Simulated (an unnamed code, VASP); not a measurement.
## Al2O3 (amorphous Al2O3 at 2.75 g/cm^3): VASP beside the unnamed code

Aim: how closely do two programs agree when they are given the same cell, functional and k mesh? Of the first pair: The structure shown is the start of the unnamed-code relaxation below; VASP solves that cell, so the two are compared at the walk's first step.

Calculated with the unnamed code; plane waves, with VASP 6.6.1 beside it; PBE.

## 1. Set-up

The cell holds 90 atoms: 36 Al and 54 O. Its edges and angles: a = 10.355 Å, b = 10.355 Å, c = 10.355 Å, α = 90.0°, β = 90.0°, γ = 90.0°. As first built, before any earlier steps moved the atoms or strained the cell (in the runner's words): 90 atoms (36 Al, 54 O) placed at random at 2.75 g/cm^3, melted at 5000 K for 10 ps at fixed volume with the Morse and Coulomb pair potential with partial charges (Pedone, Malavasi, Menziani, Cormack and Segre, J. Phys. Chem. B 110, 11780 (2006)). Quenched from 5000 K to 300 K at 50 K/ps and fixed volume, held 5 ps, then minimised at fixed cell.

## 2. The unnamed code: relaxation, PBE

The unnamed code runs on its default PAW (the set named soft_2) files.

The two programs are compared at the cell with which this relaxation starts, whose forces are those of its first step.

input.yaml

```yaml
crystal:
  lattice:
    - [10.3547, 0.0, 0.0]
    - [0.0, 10.3547, 0.0]
    - [0.0, 0.0, 10.3547]
  atoms:
    - { symbol: Al, position: [0.9554, 0.79904, 0.23245] }
    - { symbol: Al, position: [0.36624, 0.18131, 0.21014] }
    - { symbol: Al, position: [0.60658, 0.09605, 0.32762] }
    - { symbol: Al, position: [0.65446, 0.15598, 0.62765] }
    - { symbol: Al, position: [0.5215, 0.82738, 0.38591] }
    - { symbol: Al, position: [0.24239, 0.15804, 0.78837] }
    - { symbol: Al, position: [0.23018, 0.74784, 0.7227] }
    - { symbol: Al, position: [0.34993, 0.38184, 0.989] }
    - { symbol: Al, position: [0.1271, 0.08154, 0.35224] }
    - { symbol: Al, position: [0.05942, 0.26975, 0.9832] }
    - { symbol: Al, position: [0.66497, 0.86054, 0.12815] }
    - { symbol: Al, position: [0.80199, 0.72024, 0.44362] }
    - { symbol: Al, position: [0.22744, 0.79384, 0.4046] }
    - { symbol: Al, position: [0.60011, 0.52645, 0.37135] }
    - { symbol: Al, position: [0.85654, 0.01393, 0.45786] }
    - { symbol: Al, position: [0.34029, 0.06914, 0.49573] }
    - { symbol: Al, position: [0.32326, 0.53853, 0.53204] }
    - { symbol: Al, position: [0.89512, 0.02463, 0.01465] }
    - { symbol: Al, position: [0.75784, 0.66261, 0.74892] }
    - { symbol: Al, position: [0.46701, 0.94051, 0.68666] }
    - { symbol: Al, position: [0.00564, 0.48492, 0.36465] }
    - { symbol: Al, position: [0.44938, 0.63923, 0.81206] }
    - { symbol: Al, position: [0.93736, 0.88172, 0.74195] }
    - { symbol: Al, position: [0.87187, 0.67319, 0.00103] }
    - { symbol: Al, position: [0.93604, 0.15446, 0.7326] }
    - { symbol: Al, position: [0.17358, 0.58144, 0.99988] }
    - { symbol: Al, position: [0.17066, 0.99376, 0.06966] }
    - { symbol: Al, position: [0.59966, 0.56838, 0.05052] }
    - { symbol: Al, position: [0.37049, 0.75776, 0.13821] }
    - { symbol: Al, position: [0.41652, 0.36408, 0.6938] }
    - { symbol: Al, position: [0.79127, 0.39404, 0.88427] }
    - { symbol: Al, position: [0.64738, 0.16167, 0.05964] }
    - { symbol: Al, position: [0.88562, 0.22275, 0.23773] }
    - { symbol: Al, position: [0.81896, 0.4007, 0.58866] }
    - { symbol: Al, position: [0.31365, 0.48852, 0.26139] }
    - { symbol: Al, position: [0.12879, 0.30687, 0.56014] }
    - { symbol: O, position: [0.10412, 0.78763, 0.29823] }
    - { symbol: O, position: [0.92046, 0.03109, 0.8512] }
    - { symbol: O, position: [0.48912, 0.14171, 0.10519] }
    - { symbol: O, position: [0.17657, 0.49728, 0.35884] }
    - { symbol: O, position: [0.43424, 0.53533, 0.67739] }
    - { symbol: O, position: [0.46724, 0.92164, 0.51416] }
    - { symbol: O, position: [0.691, 0.27827, 0.95274] }
    - { symbol: O, position: [0.90928, 0.62114, 0.36562] }
    - { symbol: O, position: [0.37725, 0.77754, 0.31106] }
    - { symbol: O, position: [0.60466, 0.02414, 0.71524] }
    - { symbol: O, position: [0.28366, 0.87522, 0.06451] }
    - { symbol: O, position: [0.00922, 0.93298, 0.09959] }
    - { symbol: O, position: [0.63217, 0.70137, 0.40674] }
    - { symbol: O, position: [0.26559, 0.39257, 0.60135] }
    - { symbol: O, position: [0.80519, 0.23793, 0.65749] }
    - { symbol: O, position: [0.33429, 0.07047, 0.67225] }
    - { symbol: O, position: [0.09536, 0.83457, 0.7345] }
    - { symbol: O, position: [0.19513, 0.19885, 0.45057] }
    - { symbol: O, position: [0.95983, 0.10712, 0.35287] }
    - { symbol: O, position: [0.17264, 0.40207, 0.99328] }
    - { symbol: O, position: [0.21904, 0.96132, 0.43771] }
    - { symbol: O, position: [0.59826, 0.93145, 0.27124] }
    - { symbol: O, position: [0.81171, 0.73739, 0.60817] }
    - { symbol: O, position: [0.38939, 0.80623, 0.74862] }
    - { symbol: O, position: [0.25027, 0.63054, 0.85322] }
    - { symbol: O, position: [0.4244, 0.5122, 0.3984] }
    - { symbol: O, position: [0.94945, 0.17648, 0.08481] }
    - { symbol: O, position: [0.34713, 0.34599, 0.16911] }
    - { symbol: O, position: [0.02566, 0.63512, 0.03743] }
    - { symbol: O, position: [0.24978, 0.69226, 0.54825] }
    - { symbol: O, position: [0.79271, 0.49117, 0.73357] }
    - { symbol: O, position: [0.0992, 0.20178, 0.69782] }
    - { symbol: O, position: [0.44055, 0.13403, 0.36127] }
    - { symbol: O, position: [0.91681, 0.0041, 0.61131] }
    - { symbol: O, position: [0.98529, 0.39567, 0.52851] }
    - { symbol: O, position: [0.85505, 0.8702, 0.36962] }
    - { symbol: O, position: [0.54063, 0.74448, 0.0875] }
    - { symbol: O, position: [0.60918, 0.67909, 0.81433] }
    - { symbol: O, position: [0.16964, 0.12502, 0.94363] }
    - { symbol: O, position: [0.95374, 0.36564, 0.26429] }
    - { symbol: O, position: [0.81021, 0.76748, 0.13022] }
    - { symbol: O, position: [0.9414, 0.31317, 0.87344] }
    - { symbol: O, position: [0.7619, 0.54093, 0.98417] }
    - { symbol: O, position: [0.34812, 0.29316, 0.83678] }
    - { symbol: O, position: [0.70091, 0.08866, 0.46802] }
    - { symbol: O, position: [0.72931, 0.00321, 0.04912] }
    - { symbol: O, position: [0.71097, 0.45058, 0.47207] }
    - { symbol: O, position: [0.86291, 0.75813, 0.85331] }
    - { symbol: O, position: [0.46728, 0.50465, 0.95452] }
    - { symbol: O, position: [0.21423, 0.09684, 0.20545] }
    - { symbol: O, position: [0.53185, 0.26933, 0.62993] }
    - { symbol: O, position: [0.71729, 0.18492, 0.227] }
    - { symbol: O, position: [0.59717, 0.51487, 0.20554] }
    - { symbol: O, position: [0.29379, 0.60248, 0.12938] }
kpoints:
  mp_grid: { grid: [1, 1, 1] }
hamiltonian:
  xc: pbe
scf:
  occupations: { method: fixed }
output:
  forces: true
relax:
  f_tol: 0.05
  max_steps: 150
  cell: {}
```

The run is started by

```console
$ dft run input.yaml --threads 4 --pin off --max-ram 8192MiB --backend cpu --events-out ev --progress --plain --runs-dir out
```

Numbers of over 12 decimals in the logs are rounded to 6 here.

What it wrote:

```text
Engine: dft, aarch64-unknown-linux-gnu
Pseudopotentials: kind: paw
Pseudopotential: Al, paw, valence charge 3, recommended cutoff 420 eV (normal), Al.paw
Pseudopotential: O, paw, valence charge 6, recommended cutoff 420 eV (normal), O.paw
Functional definition: PBE
  parameter kappa = 0.804
  parameter beta = 0.066725
  exchange = pbe_x(kappa = kappa, mu = beta*pi^2/3)
  correlation = pbe_c(beta = beta)
Crystal: 90 atoms, lattice volume = 1110.229 Å³
Basis set: ecut = 420 eV, 21823 PW (Γ), exchange–correlation on 144×144×144 points (8 copies of the dense FFT grid, shifted against one another)
Bands: 306, of which v1, the nominal top of the filled ones, is band 216 counted from 1 (215 counted from 0)
Symmetry: 1 space group operations
Space group: P1 (ITA 1), of the structure as read, at distance tolerance 1.0e-4 Å
k-points: 1
Non-local potential: Al, projectors of the file, l = 0: 2, l = 1: 2, l = 2: 1
Non-local potential: O, projectors of the file, l = 0: 2, l = 1: 2, l = 2: 1
PAW form: soft (Blöchl's): semilocal exchange-correlation on the pseudo side does not see the compensation charge
PAW one-centre angular grid: Al, 110 points (default); XC on 64 Gauss nodes
PAW one-centre angular grid: O, 110 points (default); XC on 64 Gauss nodes
Initial density: superposition of atomic densities (neutral atoms: chi_scale 0, normalization atom), corrected by the library's trained network
Initial wavefunctions: pseudopotential atomic-orbital guess
Functional: x = pbe(κ = 0.804, μ = 0.219515), c = pbe(β = 0.066725)
SCF iter   1: F=—  HF=-50112.947056 eV  |F-HF|=—  |Δ(HF+E_count)|=         —  Δρ=2.18e-3  dr2=7.31e-2  ethr=1.77e-3  ⟨swp⟩=5.0  Hψ=992  notcnv=0  defer=85
preconditioner: auto → Resta (q_TF=auto, 2.331 Å⁻¹)  ε∞=3.3  [insulator: Δε(μ)=3.219 eV  Ē_g=15.282 eV  n_scr=250 (ndim 8)  ℏωp=23.2 eV  f_vac=0.068  ε∞_Penn≈3.3]
SCF iter   2: F=—  HF=-50112.943570 eV  |F-HF|=—  |Δ(HF+E_count)|=   3.49e-3  Δρ=1.23e-3  dr2=1.68e-2  ethr=1.69e-5  ⟨swp⟩=3.0  Hψ=485  notcnv=0  defer=88
SCF iter   3: F=—  HF=-50112.945554 eV  |F-HF|=—  |Δ(HF+E_count)|=   1.98e-3  Δρ=5.15e-4  dr2=5.08e-3  ethr=3.89e-6  ⟨swp⟩=2.0  Hψ=393  notcnv=0  defer=62
automatic band count: iteration 3 solves 280 bands in place of 306: the levels show a gap, and the empty bands left out lie too high to hold charge; the band table lists the bands solved (type scf.n_extra_bands for more)
SCF iter   4: F=—  HF=-50112.946182 eV  |F-HF|=—  |Δ(HF+E_count)|=   6.28e-4  Δρ=1.45e-4  dr2=2.40e-4  ethr=1.18e-6  ⟨swp⟩=2.0  Hψ=385  notcnv=0  defer=62
SCF iter   5: F=—  HF=-50112.946268 eV  |F-HF|=—  |Δ(HF+E_count)|=   8.59e-5  Δρ=1.04e-4  dr2=9.42e-5  ethr=5.56e-8  ⟨swp⟩=2.0  Hψ=434  notcnv=0  defer=61
SCF iter   6: F=—  HF=-50112.947147 eV  |F-HF|=—  |Δ(HF+E_count)|=   8.79e-4  Δρ=2.60e-5  dr2=7.17e-6  ethr=2.18e-8  ⟨swp⟩=2.0  Hψ=490  notcnv=0  defer=57
SCF iter   7: F=—  HF=-50112.947151 eV  |F-HF|=—  |Δ(HF+E_count)|=   3.69e-6  Δρ=9.16e-6  dr2=8.60e-7  ethr=1.66e-9  ⟨swp⟩=2.0  Hψ=400  notcnv=0  defer=57
SCF iter   8: F=—  HF=-50112.947151 eV  |F-HF|=—  |Δ(HF+E_count)|=   6.33e-7  Δρ=5.63e-6  dr2=2.86e-7  ethr=1.99e-10  ⟨swp⟩=2.0  Hψ=439  notcnv=0  defer=57
SCF iter   9: F=-50112.947151 eV  HF=-50112.947151 eV  |F-HF|=1.48e-8  |Δ(HF+E_count)|=   2.83e-8  Δρ=1.20e-6  dr2=1.62e-8  ethr=2.31e-11  ⟨swp⟩=4.0  Hψ=874  notcnv=0
SCF 1 converged in 9 iterations: F = -50112.947151 eV  dr2 = 1.62e-8
  greatest PAW one-centre occupation: 0.862 electrons in one spin orbital (limit 2), on the O atom at site 36 (counted from 0), in its partial waves of l = 0
relax step   1: F+E_penalty+E_count = -50112.94715141 eV  Δ(F+E_penalty+E_count) = +0.000e0 eV  max|allowed force component| = 1.563e0 eV/Å  Δτ_max = 0.0000 Å  P = -0.080 GPa  Ω = 1110.229 Å³  (9 SCF iters, dr2 threshold 1.00e-7 eV, accepted)
Crystal: 90 atoms, lattice volume = 1101.559 Å³
Basis set: ecut = 420 eV, 21567 PW (Γ), exchange–correlation on 144×144×144 points (8 copies of the dense FFT grid, shifted against one another)
Initial density: handed on by an earlier stage of this run
Initial wavefunctions: those handed on with the density
iter 1 solved again at ethr=7.36e-5 eV; its pass at ethr=3.10e-3 eV (dr2=3.18e-1 eV) is discarded
SCF iter   1: F=—  HF=-50114.050225 eV  |F-HF|=—  |Δ(HF+E_count)|=         —  Δρ=5.25e-3  dr2=3.21e-1  ethr=7.36e-5  ⟨swp⟩=2.0  Hψ=918  notcnv=0  defer=62
automatic band count: iteration 1 solves 280 bands in place of 306: the levels show a gap, and the empty bands left out lie too high to hold charge; the band table lists the bands solved (type scf.n_extra_bands for more)
preconditioner: auto → Resta (q_TF=auto, 2.334 Å⁻¹)  ε∞=3.6  [insulator: Δε(μ)=3.196 eV  Ē_g=14.512 eV  n_scr=250 (ndim 8)  ℏωp=23.3 eV  f_vac=0.063  ε∞_Penn≈3.6]
[...]
atom  78  O      0.00019005    -0.00052591     0.00120351
  atom  79  O      0.00049311     0.00221412     0.00032154
  atom  80  O      0.00070839    -0.00069047    -0.00111254
  atom  81  O      0.00034976    -0.00238580     0.00069796
  atom  82  O      0.00171450     0.00034043    -0.00005044
  atom  83  O      0.00209157    -0.00117368    -0.00093777
  atom  84  O      0.00177582    -0.00097043    -0.00111013
  atom  85  O      0.00229687     0.00203461     0.00145009
  atom  86  O      0.00095966    -0.00093044     0.00134731
  atom  87  O      0.00037007    -0.00096487    -0.00019065
  atom  88  O     -0.00138309    -0.00003196    -0.00124636
  atom  89  O     -0.00026929    -0.00029951    -0.00312725
  atom  90  O      0.00125361     0.00039444    -0.00203142
  max |Σ_I F_I| component: 6.54e-5 eV/Å
--- Stress (GPa, compression-positive) ---
       -0.002085      -0.001463       0.000518
       -0.001457       0.001182      -0.001989
        0.000534      -0.001986      -0.004263
  P = ⅓ Tr σ = -0.0017 GPa (-0.017 kbar)
--- Relaxed structure (17 steps of the walk, 15 accepted, 2 SCFs on fresh bases) ---
  F+E_penalty+E_count = -50115.32289170 eV   max|allowed force component| = 5.692e-3 eV/Å   (the final SCF, on the basis selected at the relaxed cell)
  cell:  # Å, volume = 1073.0709 Å³
    - [10.176659, 0.029715, 0.076026]
    - [0.029715, 10.211442, 0.155401]
    - [0.076026, 0.155401, 10.329110]
  atoms:
    - { symbol: Al, position: [0.952068, 0.806269, 0.245284] }
    - { symbol: Al, position: [0.356859, 0.185403, 0.215114] }
    - { symbol: Al, position: [0.613857, 0.100420, 0.327829] }
    - { symbol: Al, position: [0.646227, 0.144448, 0.629828] }
    - { symbol: Al, position: [0.520718, 0.834405, 0.388571] }
    - { symbol: Al, position: [0.239478, 0.142151, 0.790724] }
    - { symbol: Al, position: [0.230871, 0.750120, 0.726096] }
    - { symbol: Al, position: [0.367897, 0.341052, 0.995653] }
    - { symbol: Al, position: [0.133539, 0.055103, 0.359282] }
    - { symbol: Al, position: [0.061224, 0.267391, 0.978778] }
    - { symbol: Al, position: [0.663492, 0.861297, 0.125495] }
    - { symbol: Al, position: [0.800505, 0.721760, 0.453790] }
    - { symbol: Al, position: [0.229129, 0.805546, 0.417686] }
    - { symbol: Al, position: [0.603382, 0.530485, 0.357545] }
    - { symbol: Al, position: [0.859649, 0.018615, 0.461136] }
    - { symbol: Al, position: [0.360442, 0.089855, 0.508647] }
    - { symbol: Al, position: [0.315015, 0.536641, 0.525967] }
    - { symbol: Al, position: [0.887628, 0.027707, 0.016195] }
    - { symbol: Al, position: [0.752694, 0.660204, 0.761635] }
    - { symbol: Al, position: [0.474667, 0.932876, 0.694905] }
    - { symbol: Al, position: [0.00869377, 0.491991, 0.362659] }
    - { symbol: Al, position: [0.439944, 0.612732, 0.812576] }
    - { symbol: Al, position: [0.928393, 0.877126, 0.741326] }
    - { symbol: Al, position: [0.881385, 0.668050, 0.010054] }
[...]
- { symbol: Al, position: [0.373122, 0.764443, 0.136878] }
    - { symbol: Al, position: [0.410237, 0.348657, 0.684118] }
    - { symbol: Al, position: [0.796769, 0.392718, 0.880003] }
    - { symbol: Al, position: [0.635119, 0.174709, 0.050960] }
    - { symbol: Al, position: [0.886956, 0.233842, 0.236775] }
    - { symbol: Al, position: [0.818008, 0.402978, 0.585245] }
    - { symbol: Al, position: [0.318742, 0.495121, 0.263429] }
    - { symbol: Al, position: [0.127856, 0.297254, 0.552092] }
    - { symbol: O, position: [0.099773, 0.859177, 0.318286] }
    - { symbol: O, position: [0.912564, 0.022641, 0.850608] }
    - { symbol: O, position: [0.460111, 0.183311, 0.069557] }
    - { symbol: O, position: [0.183809, 0.516068, 0.374670] }
    - { symbol: O, position: [0.445352, 0.519405, 0.666771] }
    - { symbol: O, position: [0.486750, 0.935744, 0.518946] }
    - { symbol: O, position: [0.679097, 0.280918, 0.928289] }
    - { symbol: O, position: [0.929294, 0.648562, 0.357449] }
    - { symbol: O, position: [0.373084, 0.781316, 0.313957] }
    - { symbol: O, position: [0.616561, 0.012882, 0.736212] }
    - { symbol: O, position: [0.290340, 0.878675, 0.045639] }
    - { symbol: O, position: [0.0012935, 0.927153, 0.101980] }
    - { symbol: O, position: [0.631629, 0.701260, 0.406318] }
    - { symbol: O, position: [0.258127, 0.390222, 0.604114] }
    - { symbol: O, position: [0.790666, 0.242754, 0.659350] }
    - { symbol: O, position: [0.335728, 0.046452, 0.688994] }
    - { symbol: O, position: [0.093521, 0.840550, 0.738212] }
    - { symbol: O, position: [0.209715, 0.197590, 0.440820] }
    - { symbol: O, position: [0.962054, 0.115373, 0.353904] }
    - { symbol: O, position: [0.181048, 0.391661, 0.990292] }
    - { symbol: O, position: [0.241542, 0.966633, 0.466780] }
    - { symbol: O, position: [0.595053, 0.938679, 0.265310] }
    - { symbol: O, position: [0.809792, 0.750485, 0.621129] }
    - { symbol: O, position: [0.402753, 0.785409, 0.748055] }
[...]
- { symbol: O, position: [0.723216, 0.463281, 0.460640] }
    - { symbol: O, position: [0.858759, 0.754663, 0.859744] }
    - { symbol: O, position: [0.459626, 0.486960, 0.953609] }
    - { symbol: O, position: [0.212274, 0.089609, 0.204342] }
    - { symbol: O, position: [0.497008, 0.231167, 0.593501] }
    - { symbol: O, position: [0.709430, 0.197643, 0.215564] }
    - { symbol: O, position: [0.594261, 0.509867, 0.192915] }
    - { symbol: O, position: [0.295102, 0.609321, 0.130817] }
```

Elapsed: 2.2 min, on 4 threads of Arm Neoverse V1, shared host; peak memory 1.1 GiB.

(Continued in part 2 of 2.)

[Lines on the potential files, build, host, timing and source positions are cut from VASP's logs without a mark.]

[Logs are printed without paths, hosts, clocks, repeated set-up lines and the standing remarks that a program may print on its own settings, such as how far it seeks lower states.]

[Hosts, paths, dates, database ids (printed as entryN), source tags and the programs' standing remarks are cut or masked in the printed files.]

[VASP runs that did not converge can be left out without a line of their own.]
